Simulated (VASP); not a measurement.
# ZrPbO3 (P4/mmm) in VASP: further runs

ZrPbO3 is run at these levels: r2SCAN; tasks: single point.

Everything below comes from runs of VASP 6.6.1. Logs are shortened: lines on timing, memory, paths and dates and some standing lists are left out, and cuts for length are marked.

### 1 The cell of the first run

It takes space group P4/mmm (No. 123, tetragonal). Conventional cell: a = 4.725 Å, b = 4.725 Å, c = 3.340 Å, α = 90.00°, β = 90.00°, γ = 90.00°. Zr (site symmetry 4/mmm) has 2 O at 1.67 Å within 2.2 Å. Within 3.8 Å of Pb (site symmetry 4/mmm) lie 12 O at 2.89 to 3.34 Å and 2 Pb at 3.34 Å and 8 Zr at 3.74 Å. Within 3.1 Å of O (site symmetry mmm) lie 2 Zr at 2.36 Å and 4 Pb at 2.89 Å and 4 O at 2.89 Å. Within 2.2 Å of O (site symmetry 4/mmm) lie 2 Zr at 1.67 Å.

### 2 Single point, r2SCAN

The input, POSCAR:

```
ZrPbO3
1.0
    4.7246053914      0.0000000000      0.0000000000
    0.0000000000      4.7246053914      0.0000000000
    0.0000000000      0.0000000000      3.3402960118
Zr Pb O
1 1 3
Direct
    0.0000000000      0.0000000000      0.0000000000
    0.5000000000      0.5000000000      0.5000000000
    0.5000000000      0.0000000000      0.0000000000
    0.0000000000      0.0000000000      0.5000000000
    0.0000000000      0.5000000000      0.0000000000
```

The input, INCAR.step1:

```
SYSTEM = ZrPbO3
PREC     = Accurate       ! precision mode
ENCUT    = 520            ! plane-wave cutoff, eV
ISMEAR   = 0              ! smearing method
SIGMA    = 0.05           ! smearing width, eV
LREAL    = .False.        ! projectors in reciprocal space
LASPH    = .True.         ! aspherical terms in the spheres
NELM     = 100            ! most SCF steps
NBANDS   = 30             ! bands
GGA      = PE             ! functional
ALGO     = Normal         ! electronic algorithm
EDIFF    = 1E-4           ! SCF threshold, eV
LWAVE    = .True.         ! write WAVECAR
LCHARG   = .False.        ! write CHGCAR
```

The input, INCAR.step2:

```
SYSTEM = ZrPbO3
PREC     = Accurate       ! precision mode
ENCUT    = 520            ! plane-wave cutoff, eV
EDIFF    = 1E-7           ! SCF threshold, eV
ISMEAR   = 0              ! smearing method
SIGMA    = 0.05           ! smearing width, eV
LREAL    = .False.        ! projectors in reciprocal space
LASPH    = .True.         ! aspherical terms in the spheres
NELM     = 100            ! most SCF steps
ALGO     = Normal         ! electronic algorithm
ISIF     = 2              ! what is computed and relaxed
LWAVE    = .False.        ! write WAVECAR
LCHARG   = .True.         ! write CHGCAR
METAGGA  = R2SCAN         ! meta-GGA
LMIXTAU  = .True.       
LELF     = .True.         ! ELF
LVHAR    = .True.       
NBANDS   = 30             ! bands
ISTART   = 1
```

The input, KPOINTS:

```
Automatic mesh
0
Gamma
  6 6 6
  0 0 0
```

Potentials or basis: VASP PAW PBE potentials, release 64 (Zr_sv, Pb_d, O).

Command:

```sh
> cat potpaw_PBE.64/Zr_sv/POTCAR potpaw_PBE.64/Pb_d/POTCAR potpaw_PBE.64/O/POTCAR > POTCAR
> cp INCAR.step1 INCAR
> mpirun -np 1 vasp_std > vasp.out
> cp INCAR.step2 INCAR
> mpirun -np 1 vasp_std > vasp.out
```

OUTCAR:

```text
SYSTEM = ZrPbO3
   PREC = Accurate
   ENCUT = 520
   EDIFF = 1E-7
   ISMEAR = 0
   LREAL = .False.
   LASPH = .True.
   NELM = 100
   ISIF = 2
   METAGGA = R2SCAN
   ISTART = 1

 ion  position               nearest neighbor table
   1  0.000  0.000  0.000-   4 1.67   4 1.67   5 2.36   3 2.36   5 2.36   3 2.36   2 3.74   2 3.74
                             2 3.74   2 3.74   2 3.74   2 3.74   2 3.74   2 3.74
   2  0.500  0.500  0.500-   3 2.89   5 2.89   3 2.89   5 2.89   3 2.89   3 2.89   5 2.89   5 2.89
                             1 3.74   1 3.74   1 3.74   1 3.74   1 3.74   1 3.74   1 3.74   1 3.74
   3  0.500  0.000  0.000-   1 2.36   1 2.36   2 2.89   2 2.89   2 2.89   2 2.89
   4  0.000  0.000  0.500-   1 1.67   1 1.67
   5  0.000  0.500  0.000-   1 2.36   1 2.36   2 2.89   2 2.89   2 2.89   2 2.89

  LATTYP: Found a simple tetragonal cell.
 ALAT       =     4.7246053914
 C/A-ratio  =     0.7070000000

  Lattice vectors:

 A1 = (   4.7246053914,   0.0000000000,   0.0000000000)
 A2 = (   0.0000000000,   4.7246053914,   0.0000000000)
 A3 = (   0.0000000000,   0.0000000000,   3.3402960118)

Analysis of symmetry for initial positions (statically):
=====================================================================
 Subroutine PRICEL returns:
 Original cell was already a primitive cell.

 Routine SETGRP: Setting up the symmetry group for a
 simple tetragonal supercell.

 Subroutine GETGRP returns: Found 16 space group operations
 (whereof 16 operations were pure point group operations)
 out of a pool of 16 trial point group operations.

The static configuration has the point symmetry D_4h.

Analysis of symmetry for dynamics (positions and initial velocities):
=====================================================================
 Subroutine PRICEL returns:
 Original cell was already a primitive cell.

 Routine SETGRP: Setting up the symmetry group for a
 simple tetragonal supercell.

 Subroutine GETGRP returns: Found 16 space group operations
 (whereof 16 operations were pure point group operations)
 out of a pool of 16 trial point group operations.

The dynamic configuration has the point symmetry D_4h.

 Subroutine INISYM returns: Found 16 space group operations
 (whereof 16 operations are pure point group operations),
 and found     1 'primitive' translations

----------------------------------------------------------------------------------------

[... 99 lines left out ...]
   LREAL  =      F    real-space projection
   EDIFFG = 0.1E-05   stopping-criterion for IOM
   NSW    =      0    number of steps for IOM
   IBRION =     -1    ionic relax: 0-MD 1-quasi-New 2-CG
   NFREE  =      0    steps in history (QN), initial steepest desc. (CG)
   ISIF   =      2    stress and relaxation
   ISYM   =      2    0-nonsym 1-usesym 2-fastsym
   POTIM  = 0.5000    time-step for ionic-motion
   TEBEG  =    0.0;   TEEND  =   0.0 temperature during run
   PSTRESS=    0.0 pullay stress
   NELECT =      44.0000    total number of electrons
   NUPDOWN=      -1.0000    fix difference up-down
   EMIN   =  10.00;   EMAX   =-10.00  energy-range for DOS
   EFERMI =   0.00;   METHOD = LEGACY
   ISMEAR =     0;   SIGMA  =   0.05  broadening in eV -4-tet -1-fermi 0-gaus
   EFERMI_NEDOS =   21; number of points for ismear=-14 and -15
   IALGO  =     38    algorithm
   IMIX   =      4    mixing-type and parameters
     AMIX     =   0.40;   BMIX     =  1.00
     AMIX_MAG =   1.60;   BMIX_MAG =  1.00
  volume/ion in A,a.u.               =      14.91       100.63
  Fermi-wavevector in a.u.,A,eV,Ry     =   1.373158  2.594892 25.654625  1.885562
  Thomas-Fermi vector in A             =   2.498700
   LORBIT       =      0    0 simple, 1 ext, 2 COOP (PROOUT), +10 PAW based schemes
   METAGGA = R2SCAN    functional components
   LHFCALC =     F    Hartree Fock is set to
   AEXX    =    0.0000 exact exchange contribution
   IVDW    =     0    specifies the selected vdW correction
   LEPSILON=     F    determine dielectric tensor
   LRPA    =     F    only Hartree local field effects (RPA)
 non-spin polarized calculation
 Gauss-broadening in eV      SIGMA  =   0.05
  energy-cutoff  :      520.00
  volume of cell :       74.56
 maximum number of plane-waves:      2048
 NGX is ok and might be reduce to    36
   NGX = 17   NGY = 17   NGZ = 13

 number of electron      44.0000004 magnetization

 Free energy of the ion-electron system (eV)
  ---------------------------------------------------
  ext. energy  EPLUGINS =         0.00000000
  ---------------------------------------------------
  free energy    TOTEN  =      -103.93380752 eV

  energy without entropy =     -103.92988729  energy(sigma->0) =     -103.93184740

 E-fermi :   6.8501     XC(G=0): -11.3361

 val. band max:        6.8253541947   @ k =   0.0000   0.0000   0.0000
 cond. band min:       7.4484395638   @ k =   0.3333   0.0000   0.5000
 fundamental gap:      0.6230853691
 Fermi energy:         6.8501021822

 k-point     1 :       0.0000    0.0000    0.0000
  band No.  band energies     occupation
      1     -43.9827      2.00000
      2     -22.9556      2.00000
      3     -21.1464      2.00000
      4     -21.1464      2.00000
      5     -15.2393      2.00000
      6     -12.0377      2.00000
[... 781 lines left out ...]
     29      13.6786      0.00000
     30      15.7910      0.00000

 [... further k-points ...]

------------------------ aborting loop because EDIFF is reached ----------------------------------------

  FORCE on cell =-STRESS in cart. coord.  units (eV):
  Direction    XX          YY          ZZ          XY          YZ          ZX
  --------------------------------------------------------------------------------------
  -------------------------------------------------------------------------------------
  Total       -9.8288373     -9.8288373     58.8876647      0.0000000      0.0000000      0.0000000
  in kB     -211.2013509   -211.2013509   1265.3739123      0.0000000      0.0000000      0.0000000
  external PRESSURE =     280.9904035 kB  Pullay stress =       0.0000000 kB

 VOLUME and BASIS-vectors are now :
 -----------------------------------------------------------------------------
  energy-cutoff  :      520.00
  volume of cell :       74.56
      direct lattice vectors                 reciprocal lattice vectors
     4.724605391  0.000000000  0.000000000     0.211657888  0.000000000  0.000000000
     0.000000000  4.724605391  0.000000000     0.000000000  0.211657888  0.000000000
     0.000000000  0.000000000  3.340296012     0.000000000  0.000000000  0.299374665

 POSITION                                       TOTAL-FORCE (eV/Angst)
 -----------------------------------------------------------------------------------
      0.00000      0.00000      0.00000         0.000000      0.000000      0.000000
      2.36230      2.36230      1.67015         0.000000      0.000000      0.000000
      2.36230      0.00000      0.00000         0.000000      0.000000      0.000000
      0.00000      0.00000      1.67015         0.000000      0.000000      0.000000
      0.00000      2.36230      0.00000         0.000000      0.000000      0.000000
 -----------------------------------------------------------------------------------
    total drift:                                0.000000      0.000000     -0.000000

  FREE ENERGIE OF THE ION-ELECTRON SYSTEM (eV)
  ---------------------------------------------------
  free  energy   TOTEN  =      -103.9338075181 eV

  energy  without entropy=     -103.9298872877  energy(sigma->0) =     -103.93184740
```

OUTCAR.step1:

```text
SYSTEM = ZrPbO3
   PREC = Accurate
   ENCUT = 520
   ISMEAR = 0
   LREAL = .False.
   LASPH = .True.
[... 1028 lines left out ...]
      2.36230      0.00000      0.00000         0.000000      0.000000      0.000000
      0.00000      0.00000      1.67015         0.000000      0.000000      0.000000
      0.00000      2.36230      0.00000         0.000000      0.000000      0.000000
 -----------------------------------------------------------------------------------
    total drift:                                0.000000      0.000000     -0.000000

  FREE ENERGIE OF THE ION-ELECTRON SYSTEM (eV)
  ---------------------------------------------------
  free  energy   TOTEN  =       -33.0045001471 eV

  energy  without entropy=      -33.0007558818  energy(sigma->0) =      -33.00262801
```

OSZICAR.step1:

```text
N       E                     dE             d eps       ncg     rms          rms(c)
DAV:   1     0.540640751913E+03    0.54064E+03   -0.22992E+04  2400   0.167E+03
DAV:   2     0.215435003376E+02   -0.51910E+03   -0.48572E+03  2676   0.471E+02
DAV:   3    -0.386777461737E+02   -0.60221E+02   -0.58710E+02  3006   0.168E+02
DAV:   4    -0.420897920096E+02   -0.34120E+01   -0.33949E+01  3944   0.360E+01
DAV:   5    -0.421852485931E+02   -0.95457E-01   -0.95403E-01  3098   0.487E+00    0.546E+01
DAV:   6    -0.333998752100E+02    0.87854E+01   -0.44795E+01  2946   0.417E+01    0.208E+01
DAV:   7    -0.332094983803E+02    0.19038E+00   -0.63912E+00  2984   0.155E+01    0.137E+01
DAV:   8    -0.330078962818E+02    0.20160E+00   -0.10617E+00  3258   0.806E+00    0.519E+00
DAV:   9    -0.330038673454E+02    0.40289E-02   -0.14310E-01  2876   0.280E+00    0.741E-01
DAV:  10    -0.330041225590E+02   -0.25521E-03   -0.16302E-02  3206   0.123E+00    0.355E-01
DAV:  11    -0.330045053956E+02   -0.38284E-03   -0.16504E-03  3022   0.351E-01    0.107E-01
DAV:  12    -0.330045001471E+02    0.52485E-05   -0.21675E-04  2212   0.175E-01
   1 F= -.33004500E+02 E0= -.33002628E+02  d E =-.374427E-02
```

Wall time 4.1 min (1 thread of AMD EPYC 9R45 (Zen 5), shared host); peak memory 0.22 GiB.

What came out:

- Free energy: -103.9338 eV
- Pressure: 28.1 GPa
- Band gap on the k mesh: zero (band 22 reaches 6.83 eV, above the bottom of band 23 at 5.66 eV)

Levels at points of the mesh, in eV from the Fermi level:
| k point | band 18 | band 19 | band 20 | band 21 | band 22 | band 23 | band 24 | band 25 | band 26 | band 27 |
| --- | --- | --- | --- | --- | --- | --- | --- | --- | --- | --- |
| (0.00, 0.00, 0.00) | -2.74 | -2.74 | -2.50 | -2.03 | -0.02 | 1.45 | 2.33 | 2.33 | 3.70 | 4.20 |
| (0.50, 0.00, 0.00) | -2.94 | -2.60 | -2.11 | -1.91 | -0.03 | 0.88 | 2.34 | 2.35 | 3.10 | 4.88 |
| (0.50, 0.50, 0.00) | -2.43 | -2.43 | -2.36 | -1.90 | -0.03 | 1.37 | 1.37 | 3.13 | 3.13 | 3.52 |
| (0.00, 0.00, 0.50) | -3.42 | -3.16 | -2.56 | -2.56 | -1.85 | -1.19 | 1.98 | 2.73 | 2.73 | 4.06 |
| (0.50, 0.00, 0.50) | -4.40 | -4.17 | -3.35 | -3.03 | -2.15 | 1.08 | 2.32 | 3.10 | 3.79 | 4.77 |
| (0.50, 0.50, 0.50) | -4.57 | -4.41 | -3.23 | -3.23 | -2.33 | 2.18 | 3.86 | 4.45 | 4.45 | 7.06 |

Caveat: the PAW data sets were made with another functional, which shifts forces and pressure a little; spin-orbit coupling is left out, which moves the levels of the heavy elements.

### 3 Single point, r2SCAN

Edit POSCAR of step 2 so:

```diff
@@ -2,5 +2,5 @@
 1.0
-    4.7246053914      0.0000000000      0.0000000000
-    0.0000000000      4.7246053914      0.0000000000
-    0.0000000000      0.0000000000      3.3402960118
+    3.7499217843      0.0000000000      0.0000000000
+    0.0000000000      3.7499217843      0.0000000000
+    0.0000000000      0.0000000000      5.3023894029
 Zr Pb O
```

The input, INCAR.step1:

```
PREC = Accurate
ENCUT = 520
ISMEAR = 0
SIGMA = 0.05
LREAL = F
LASPH = T
NELM = 100
NBANDS = 30
GGA = PE
ALGO = Normal
EDIFF = 1E-4
LWAVE = T
LCHARG = F
```

The input, INCAR.step2:

```
PREC = Accurate
ENCUT = 520
EDIFF = 1E-6
ISMEAR = 0
SIGMA = 0.05
LREAL = F
LASPH = T
NELM = 100
ALGO = Normal
ISIF = 2
LWAVE = F
LCHARG = F
METAGGA = R2SCAN
LMIXTAU = T
NBANDS = 30
ISTART = 1
```

The input, KPOINTS:

```
Automatic mesh
0
Gamma
  6 6 6
```

Potentials or basis: VASP PAW PBE potentials, release 64 (Zr_sv, Pb_d, O).

Command:

```sh
> cat potpaw_PBE.64/Zr_sv/POTCAR potpaw_PBE.64/Pb_d/POTCAR potpaw_PBE.64/O/POTCAR > POTCAR
> cp INCAR.step1 INCAR
> mpirun -np 1 vasp_std > vasp.out
> cp INCAR.step2 INCAR
> mpirun -np 1 vasp_std > vasp.out
```

OUTCAR:

```text
PREC = Accurate
   ENCUT = 520
   EDIFF = 1E-6
   ISMEAR = 0
   LREAL = F
   LASPH = T
   NELM = 100
   ISIF = 2
   METAGGA = R2SCAN
   ISTART = 1

 ion  position               nearest neighbor table
   1  0.000  0.000  0.000-   3 1.87   5 1.87   5 1.87   3 1.87   4 2.65   4 2.65   2 3.75   2 3.75
                             2 3.75   2 3.75   2 3.75   2 3.75   2 3.75   2 3.75
   2  0.500  0.500  0.500-   4 2.65   4 2.65   4 2.65   4 2.65   1 3.75   1 3.75   1 3.75   1 3.75
                             1 3.75   1 3.75   1 3.75   1 3.75
   3  0.500  0.000  0.000-   1 1.87   1 1.87
   4  0.000  0.000  0.500-   1 2.65   1 2.65   2 2.65   2 2.65   2 2.65   2 2.65
   5  0.000  0.500  0.000-   1 1.87   1 1.87

  LATTYP: Found a simple tetragonal cell.
 ALAT       =     3.7499217843
 C/A-ratio  =     1.4140000000

  Lattice vectors:

 A1 = (   3.7499217843,   0.0000000000,   0.0000000000)
 A2 = (   0.0000000000,   3.7499217843,   0.0000000000)
 A3 = (   0.0000000000,   0.0000000000,   5.3023894029)

Analysis of symmetry for initial positions (statically):
=====================================================================
[... 182 lines left out ...]
 cond. band min:       6.8654922417   @ k =   0.5000   0.0000   0.0000
 fundamental gap:      1.3827144530
 Fermi energy:         5.8759736977

 k-point     1 :       0.0000    0.0000    0.0000
  band No.  band energies     occupation
      1     -43.1437      2.00000
      2     -20.9432      2.00000
      3     -20.9432      2.00000
      4     -20.6588      2.00000
      5     -13.1557      2.00000
      6     -13.0796      2.00000
[... 781 lines left out ...]
     29      13.2371      0.00000
     30      16.5948      0.00000

 [... further k-points ...]

------------------------ aborting loop because EDIFF is reached ----------------------------------------

  FORCE on cell =-STRESS in cart. coord.  units (eV):
  Direction    XX          YY          ZZ          XY          YZ          ZX
  --------------------------------------------------------------------------------------
  -------------------------------------------------------------------------------------
  Total       19.6019326     19.6019326     -8.0824137      0.0000000      0.0000000      0.0000000
  in kB      421.2049212    421.2049212   -173.6743263      0.0000000      0.0000000      0.0000000
  external PRESSURE =     222.9118387 kB  Pullay stress =       0.0000000 kB

 VOLUME and BASIS-vectors are now :
 -----------------------------------------------------------------------------
  energy-cutoff  :      520.00
  volume of cell :       74.56
      direct lattice vectors                 reciprocal lattice vectors
     3.749921784  0.000000000  0.000000000     0.266672229  0.000000000  0.000000000
     0.000000000  3.749921784  0.000000000     0.000000000  0.266672229  0.000000000
     0.000000000  0.000000000  5.302389403     0.000000000  0.000000000  0.188594221

 POSITION                                       TOTAL-FORCE (eV/Angst)
 -----------------------------------------------------------------------------------
      0.00000      0.00000      0.00000         0.000000      0.000000      0.000000
      1.87496      1.87496      2.65119         0.000000      0.000000      0.000000
      1.87496      0.00000      0.00000         0.000000      0.000000      0.000000
      0.00000      0.00000      2.65119         0.000000      0.000000      0.000000
      0.00000      1.87496      0.00000         0.000000      0.000000      0.000000
 -----------------------------------------------------------------------------------
    total drift:                                0.000000      0.000000     -0.000000

  FREE ENERGIE OF THE ION-ELECTRON SYSTEM (eV)
  ---------------------------------------------------
  free  energy   TOTEN  =      -107.1905849719 eV

  energy  without entropy=     -107.1905849719  energy(sigma->0) =     -107.19058497
```

Wall time 3.1 min (1 thread of AMD EPYC 9R45 (Zen 5), shared host); peak memory 0.21 GiB.

Results:

| Item | Value |
| --- | --- |
| Free energy | -107.1906 eV |
| Pressure | 22.3 GPa |
| Band gap on the k mesh | 1.38 eV, direct |

Caveat: the PAW data sets were made with another functional, which shifts forces and pressure a little; spin-orbit coupling is left out, which moves the levels of the heavy elements. A k mesh can miss the band edges.

[end of part 1 of 2]
